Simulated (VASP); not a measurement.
# CaZnSi2O6 (C2/c) in VASP: electric field gradients with r2SCAN

Aim: the electric field gradients of CaZnSi2O6 with r2SCAN.

Everything below comes from runs of VASP 6.6.1. Logs are shortened: lines on timing, memory, paths and dates and some standing lists are left out, and cuts for length are marked.

**1. The cell of the first run**

Symmetry: C2/c, No. 15, monoclinic system. The conventional cell has a = 9.964 Å, b = 9.098 Å, c = 5.325 Å, α = 90.00°, β = 106.32°, γ = 90.00°. Ca (site symmetry 2) has 12 O at 2.34 to 3.71 Å and 8 Si at 3.14 to 3.89 Å and 3 Zn at 3.23 to 3.58 Å within 3.9 Å. Within 2.8 Å of Zn (site symmetry 2) lie 6 O at 2.09 to 2.21 Å. Si (site symmetry 1) has 4 O at 1.61 to 1.70 Å within 2.1 Å. Within 2.2 Å of O (site symmetry 1) lie 2 Si at 1.68 to 1.70 Å. Within 2.1 Å of O (site symmetry 1) lie 1 Si at 1.61 Å and 1 Zn at 2.10 Å. Within 2.4 Å of O (site symmetry 1) lie 1 Si at 1.62 Å and 2 Zn at 2.09 to 2.21 Å and 1 Ca at 2.37 Å.

**2. Electric field gradients, r2SCAN**

POSCAR reads:

```
CaZnSi2O6
1.0
    4.9821280000     -4.5491390000      0.0000000000
    4.9821280000      4.5491390000      0.0000000000
   -1.4963470000      0.0000000000      5.1101610000
Ca Zn Si O
2 2 4 12
Direct
    0.2972820000      0.7027180000      0.7500000000
    0.7027180000      0.2972820000      0.2500000000
    0.9039970000      0.0960030000      0.7500000000
    0.0960030000      0.9039970000      0.2500000000
    0.1940960000      0.3783580000      0.2306620000
    0.6216420000      0.8059040000      0.2693380000
    0.8059040000      0.6216420000      0.7693380000
    0.3783580000      0.1940960000      0.7306620000
    0.3313710000      0.3663450000      0.9971430000
    0.6336550000      0.6686290000      0.5028570000
    0.6686290000      0.6336550000      0.0028570000
    0.3663450000      0.3313710000      0.4971430000
    0.1142980000      0.6082180000      0.3233730000
    0.3917820000      0.8857020000      0.1766270000
    0.8857020000      0.3917820000      0.6766270000
    0.6082180000      0.1142980000      0.8233730000
    0.2058750000      0.0268860000      0.6438680000
    0.9731140000      0.7941250000      0.8561320000
    0.7941250000      0.9731140000      0.3561320000
    0.0268860000      0.2058750000      0.1438680000
```

INCAR.step1 reads:

```
PREC = Accurate ; ENCUT = 520
ISMEAR = -1 ; SIGMA = 0.02
LREAL = Auto ; LASPH = T
NELM = 100 ; NBANDS = 82
GGA = PE ; ALGO = Normal
EDIFF = 1E-4 ; LWAVE = T
LCHARG = F
```

INCAR.step2 reads:

```
PREC = Accurate ; ENCUT = 520
EDIFF = 1E-8 ; ISMEAR = -1
SIGMA = 0.02 ; LREAL = Auto
LASPH = T ; NELM = 100
ALGO = Normal ; ISIF = 2
LWAVE = F ; LCHARG = F
METAGGA = R2SCAN ; LMIXTAU = T
LEFG = T ; NBANDS = 82
ISTART = 1
```

KPOINTS reads:

```
regular mesh
0
Gamma
  3 3 4
```

Potentials or basis: VASP PAW PBE potentials, release 64 (Ca_sv, Zn, Si, O).

Launch:

```console
$ cat potpaw_PBE.64/Ca_sv/POTCAR potpaw_PBE.64/Zn/POTCAR potpaw_PBE.64/Si/POTCAR potpaw_PBE.64/O/POTCAR > POTCAR
$ cp INCAR.step1 INCAR
$ mpirun -np 1 vasp_std > vasp.out
$ cp INCAR.step2 INCAR
$ mpirun -np 1 vasp_std > vasp.out
```

OUTCAR:

```text
PREC = Accurate
   ENCUT = 520
   EDIFF = 1E-8
   ISMEAR = -1
   LREAL = Auto
   LASPH = T
   NELM = 100
   ISIF = 2
   METAGGA = R2SCAN
   ISTART = 1

 ion  position               nearest neighbor table
   1  0.297  0.703  0.750-  13 2.34  14 2.34  17 2.37  18 2.37   6 3.14   5 3.14
   2  0.703  0.297  0.250-  15 2.34  16 2.34  19 2.37  20 2.37   7 3.14   8 3.14
   3  0.904  0.096  0.750-  19 2.09  20 2.09  15 2.10  16 2.10  17 2.21  18 2.21
   4  0.096  0.904  0.250-  17 2.09  18 2.09  13 2.10  14 2.10  19 2.21  20 2.21
   5  0.194  0.378  0.231-  13 1.61  20 1.62   9 1.68  12 1.70   1 3.14   8 3.15   8 3.15
   6  0.622  0.806  0.269-  14 1.61  19 1.62  10 1.68  11 1.70   1 3.14   7 3.15   7 3.15
   7  0.806  0.622  0.769-  15 1.61  18 1.62  11 1.68  10 1.70   2 3.14   6 3.15   6 3.15
   8  0.378  0.194  0.731-  16 1.61  17 1.62  12 1.68   9 1.70   2 3.14   5 3.15   5 3.15
   9  0.331  0.366  0.997-   5 1.68   8 1.70
  10  0.634  0.669  0.503-   6 1.68   7 1.70
  11  0.669  0.634  0.003-   7 1.68   6 1.70
  12  0.366  0.331  0.497-   8 1.68   5 1.70
  13  0.114  0.608  0.323-   5 1.61   4 2.10   1 2.34
  14  0.392  0.886  0.177-   6 1.61   4 2.10   1 2.34
  15  0.886  0.392  0.677-   7 1.61   3 2.10   2 2.34
  16  0.608  0.114  0.823-   8 1.61   3 2.10   2 2.34
  17  0.206  0.027  0.644-   8 1.62   4 2.09   3 2.21   1 2.37
  18  0.973  0.794  0.856-   7 1.62   4 2.09   3 2.21   1 2.37
  19  0.794  0.973  0.356-   6 1.62   3 2.09   4 2.21   2 2.37
  20  0.027  0.206  0.144-   5 1.62   3 2.09   4 2.21   2 2.37

  LATTYP: Found a base centered monoclinic cell.
 ALAT       =     9.9642560000
 B/A-ratio  =     0.9130915545
 C/A-ratio  =     0.5343835722
 COS(beta)  =    -0.2810181314

  Lattice vectors:

 A1 = (   4.9821280000,  -4.5491390000,   0.0000000000)
 A2 = (   4.9821280000,   4.5491390000,   0.0000000000)
 A3 = (  -1.4963470000,   0.0000000000,   5.1101610000)

Analysis of symmetry for initial positions (statically):
=====================================================================
 Subroutine PRICEL returns:
 Original cell was already a primitive cell.

 Routine SETGRP: Setting up the symmetry group for a
 base centered monoclinic supercell.

 Subroutine GETGRP returns: Found  4 space group operations
 (whereof  2 operations were pure point group operations)
 out of a pool of  4 trial point group operations.

The static configuration has the point symmetry S_2 .
 The point group associated with its full space group is C_2h.

Analysis of symmetry for dynamics (positions and initial velocities):
=====================================================================
 Subroutine PRICEL returns:
 Original cell was already a primitive cell.

 Routine SETGRP: Setting up the symmetry group for a
 base centered monoclinic supercell.

 Subroutine GETGRP returns: Found  4 space group operations
 (whereof  2 operations were pure point group operations)
 out of a pool of  4 trial point group operations.

The dynamic configuration has the point symmetry S_2 .
 The point group associated with its full space group is C_2h.

 Subroutine INISYM returns: Found  4 space group operations
 (whereof  2 operations are pure point group operations),
 and found     1 'primitive' translations

----------------------------------------------------------------------------------------

                                     Primitive cell

  volume of cell :     231.6374

  direct lattice vectors                    reciprocal lattice vectors
     4.982128000 -4.549139000  0.000000000     0.100358722 -0.109910908  0.029386838
     4.982128000  4.549139000  0.000000000     0.100358722  0.109910908  0.029386838
    -1.496347000  0.000000000  5.110161000     0.000000000  0.000000000  0.195688551

  length of vectors
     6.746574320  6.746574320  5.324734715     0.151709812  0.151709812  0.195688551

  position of ions in fractional coordinates (direct lattice)
     0.297282000  0.702718000  0.750000000
     0.702718000  0.297282000  0.250000000
     0.903997000  0.096003000  0.750000000
     0.096003000  0.903997000  0.250000000
     0.194096000  0.378358000  0.230662000
     0.621642000  0.805904000  0.269338000
[... 12 lines left out ...]
     0.794125000  0.973114000  0.356132000
     0.026886000  0.205875000  0.143868000

  ion indices of the primitive-cell ions
   primitive index   ion index
                 1           1
                 2           2
                 3           3
                 4           4
[... 65 lines left out ...]
   NGX,Y,Z   is equivalent  to a cutoff of  12.32, 12.32, 12.49 a.u.
   NGXF,Y,Z  is equivalent  to a cutoff of  24.64, 24.64, 24.98 a.u.
 SYSTEM =  unknown system
   PREC   = accura    normal or accurate (medium, high low for compatibility)
   ISTART =      1    job   : 0-new  1-cont  2-samecut
   ICHARG =      0    charge: 1-file 2-atom 10-const
   ISPIN  =      1    spin polarized calculation?
   LNONCOLLINEAR =      F non collinear calculations
   LSORBIT =      F    spin-orbit coupling
   LASPH  =      T    aspherical Exc in radial PAW
   ENCUT  =  520.0 eV  38.22 Ry    6.18 a.u.  12.54 12.54  9.90*2*pi/ulx,y,z
   NELM   =    100;   NELMIN=  2; NELMDL=  0     # of ELM steps
   EDIFF  = 0.1E-07   stopping-criterion for ELM
   LREAL  =      T    real-space projection
   EDIFFG = 0.1E-06   stopping-criterion for IOM
   NSW    =      0    number of steps for IOM
   IBRION =     -1    ionic relax: 0-MD 1-quasi-New 2-CG
   NFREE  =      0    steps in history (QN), initial steepest desc. (CG)
   ISIF   =      2    stress and relaxation
   ISYM   =      2    0-nonsym 1-usesym 2-fastsym
   POTIM  = 0.5000    time-step for ionic-motion
   TEBEG  =    0.0;   TEEND  =   0.0 temperature during run
   PSTRESS=    0.0 pullay stress
   NELECT =     132.0000    total number of electrons
   NUPDOWN=      -1.0000    fix difference up-down
   EMIN   =  10.00;   EMAX   =-10.00  energy-range for DOS
   EFERMI =   0.00;   METHOD = LEGACY
   ISMEAR =    -1;   SIGMA  =   0.02  broadening in eV -4-tet -1-fermi 0-gaus
   EFERMI_NEDOS =   21; number of points for ismear=-14 and -15
   IALGO  =     38    algorithm
   IMIX   =      4    mixing-type and parameters
     AMIX     =   0.40;   BMIX     =  1.00
     AMIX_MAG =   1.60;   BMIX_MAG =  1.00
  volume/ion in A,a.u.               =      11.58        78.16
  Fermi-wavevector in a.u.,A,eV,Ry     =   1.357261  2.564851 25.064060  1.842156
  Thomas-Fermi vector in A             =   2.484194
   LORBIT       =      0    0 simple, 1 ext, 2 COOP (PROOUT), +10 PAW based schemes
   METAGGA = R2SCAN    functional components
   LHFCALC =     F    Hartree Fock is set to
   AEXX    =    0.0000 exact exchange contribution
   IVDW    =     0    specifies the selected vdW correction
   LEPSILON=     F    determine dielectric tensor
   LRPA    =     F    only Hartree local field effects (RPA)
 non-spin polarized calculation
  energy-cutoff  :      520.00
  volume of cell :      231.64
 maximum number of plane-waves:      6251
 NGX is ok and might be reduce to    50
   NGX = 25   NGY = 25   NGZ = 19

 number of electron     132.0000002 magnetization

 Free energy of the ion-electron system (eV)
  ---------------------------------------------------
  ext. energy  EPLUGINS =         0.00000000
  ---------------------------------------------------
  free energy    TOTEN  =      -196.10323571 eV

  energy without entropy =     -196.10323571  energy(sigma->0) =     -196.10323571

 E-fermi :   2.8763     XC(G=0): -11.0677

 val. band max:        2.3080062552   @ k =  -0.3333   0.3333   0.0000
 cond. band min:       7.0319714939   @ k =   0.0000   0.0000   0.0000
 fundamental gap:      4.7239652387
 Fermi energy:         2.8763192200

 k-point     1 :       0.0000    0.0000    0.0000
  band No.  band energies     occupation
      1     -37.1856      2.00000
      2     -37.1843      2.00000
      3     -18.3824      2.00000
      4     -18.2695      2.00000
      5     -17.7282      2.00000
      6     -17.6265      2.00000
[... 1123 lines left out ...]
     77      10.9681      0.00000
     78      10.9681      0.00000
 [bands above 78 left out]

------------------------ aborting loop because EDIFF is reached ----------------------------------------

  FORCE on cell =-STRESS in cart. coord.  units (eV):
  Direction    XX          YY          ZZ          XY          YZ          ZX
  --------------------------------------------------------------------------------------
  -------------------------------------------------------------------------------------
  Total       -8.5425161     -7.9604738     -7.7972039      0.0000000      0.0000000     -0.1973506
  in kB      -59.0864262    -55.0605862    -53.9312899      0.0000000      0.0000000     -1.3650242
  external PRESSURE =     -56.0261007 kB  Pullay stress =       0.0000000 kB

 VOLUME and BASIS-vectors are now :
 -----------------------------------------------------------------------------
  energy-cutoff  :      520.00
  volume of cell :      231.64
      direct lattice vectors                 reciprocal lattice vectors
     4.982128000 -4.549139000  0.000000000     0.100358722 -0.109910908  0.029386838
     4.982128000  4.549139000  0.000000000     0.100358722  0.109910908  0.029386838
    -1.496347000  0.000000000  5.110161000     0.000000000  0.000000000  0.195688551

 POSITION                                       TOTAL-FORCE (eV/Angst)
 -----------------------------------------------------------------------------------
      3.85987      1.84438      3.83262        -0.000000     -0.031789      0.000000
      4.60804     -1.84438      1.27754        -0.000000      0.031789     -0.000000
      3.85987     -3.67568      3.83262        -0.000000     -0.020394     -0.000000
      4.60804      3.67568      1.27754        -0.000000      0.020394      0.000000
      2.50689      0.83823      1.17872        -0.023590      0.022598      0.027140
      6.70919      0.83823      1.37636         0.023590      0.022598     -0.027140
[... 12 lines left out ...]
      8.27171      0.81425      1.81989        -0.342640     -0.082333     -0.008108
      0.94437      0.81425      0.73519         0.342640     -0.082333      0.008108
 -----------------------------------------------------------------------------------
    total drift:                               -0.000000      0.000000      0.000000

  FREE ENERGIE OF THE ION-ELECTRON SYSTEM (eV)
  ---------------------------------------------------
  free  energy   TOTEN  =      -196.1032357132 eV

  energy  without entropy=     -196.1032357132  energy(sigma->0) =     -196.10323571

 Electric field gradients (V/A^2)
---------------------------------------------------------------------
 ion       V_xx      V_yy      V_zz      V_xy      V_xz      V_yz
---------------------------------------------------------------------
   1      32.959    -0.952   -32.007    -0.000   -25.299     0.000
   2      32.959    -0.952   -32.007    -0.000   -25.299     0.000
   3       9.554     5.248   -14.801    -0.000   -12.906     0.000
   4       9.554     5.248   -14.801     0.000   -12.906     0.000
   5     -19.124    -3.730    22.854   -22.436   -18.274   -20.423
   6     -19.124    -3.730    22.854    22.436   -18.274    20.423
[... 12 lines left out ...]
  19      36.629   -26.386   -10.243   -12.407    28.255     7.287
  20      36.629   -26.386   -10.243    12.407    28.255    -7.287
---------------------------------------------------------------------

 Electric field gradients after diagonalization (V/A^2)
 (convention: |V_zz| > |V_xx| > |V_yy|)
----------------------------------------------------------------------
 ion       V_xx      V_yy      V_zz     asymmetry (V_yy - V_xx)/ V_zz
----------------------------------------------------------------------
   1     -40.697    -0.952    41.649       0.954
   2     -40.697    -0.952    41.649       0.954
   3      15.120     5.248   -20.368       0.485
   4      15.120     5.248   -20.368       0.485
   5      34.699    10.978   -45.676       0.519
   6      34.699    10.978   -45.676       0.519
[... 12 lines left out ...]
  19     -37.339   -13.442    50.781       0.471
  20     -37.339   -13.442    50.781       0.471
----------------------------------------------------------------------

           NMR quadrupolar parameters

 Cq : quadrupolar parameter    Cq=e*Q*V_zz/h
 eta: asymmetry parameters     (V_yy - V_xx)/ V_zz
 Q  : nuclear electric quadrupole moment in mb (millibarn)
----------------------------------------------------------------------
 ion       Cq(MHz)       eta       Q (mb)
----------------------------------------------------------------------
   1       0.101       0.954       1.000
   2       0.101       0.954       1.000
   3      -0.049       0.485       1.000
   4      -0.049       0.485       1.000
   5      -0.110       0.519       1.000
   6      -0.110       0.519       1.000
[... 12 lines left out ...]
  19       0.123       0.471       1.000
  20       0.123       0.471       1.000
----------------------------------------------------------------------
```

It took 19 min on 1 thread of Intel Xeon Platinum 8488C (Sapphire Rapids), shared host; peak memory 0.43 GiB.

What came out:

| Property | Result |
| --- | --- |
| Free energy | -196.1032 eV |
| Pressure | -5.6 GPa |
| Largest force | 0.352 eV/Å |
| Band gap on the k mesh | 4.72 eV (least direct gap 4.82 eV) |
| Largest electric field gradient by atom | Ca +41.6; Zn -20.4; Si -45.7; O +80.2, +61.0, +50.8 (each value once) V/Å² |

Forces in eV/Å, atoms in the order of the input:
```
Ca   0.000 -0.032  0.000
Ca   0.000  0.032  0.000
Zn   0.000 -0.020  0.000
Zn   0.000  0.020  0.000
Si  -0.024  0.023  0.027
Si   0.024  0.023 -0.027
Si   0.024 -0.023 -0.027
Si  -0.024 -0.023  0.027
O   -0.247 -0.058 -0.003
O    0.247 -0.058  0.003
O    0.247  0.058  0.003
O   -0.247  0.058 -0.003
O   -0.059 -0.267 -0.173
O    0.059 -0.267  0.173
O    0.059  0.267  0.173
O   -0.059  0.267 -0.173
O    0.343  0.082  0.008
O   -0.343  0.082 -0.008
O   -0.343 -0.082 -0.008
O    0.343 -0.082  0.008
```

Electric field gradients, principal values (V/Å²):
| atom | least | middle | greatest (by size) |
| --- | --- | --- | --- |
| 1 Ca | -0.952 | -40.697 | 41.649 |
| 2 Ca | -0.952 | -40.697 | 41.649 |
| 3 Zn | 5.248 | 15.120 | -20.368 |
| 4 Zn | 5.248 | 15.120 | -20.368 |
| 5 Si | 10.978 | 34.699 | -45.676 |
| 6 Si | 10.978 | 34.699 | -45.676 |
| 7 Si | 10.978 | 34.699 | -45.676 |
| 8 Si | 10.978 | 34.699 | -45.676 |
| 9 O | -31.208 | -48.965 | 80.173 |
| 10 O | -31.208 | -48.965 | 80.173 |
| 11 O | -31.208 | -48.965 | 80.173 |
| 12 O | -31.208 | -48.965 | 80.173 |
| 13 O | -27.414 | -33.580 | 60.994 |
| 14 O | -27.414 | -33.580 | 60.994 |
| 15 O | -27.414 | -33.580 | 60.994 |
| 16 O | -27.414 | -33.580 | 60.994 |
| 17 O | -13.442 | -37.339 | 50.781 |
| 18 O | -13.442 | -37.339 | 50.781 |
| 19 O | -13.442 | -37.339 | 50.781 |
| 20 O | -13.442 | -37.339 | 50.781 |

Caveat: the cell stands under tension; without QUAD_EFG the Cq values of the log hold for a quadrupole moment of 1 mb, not for the nuclei; the PAW data sets were made with another functional, which shifts forces and pressure a little.
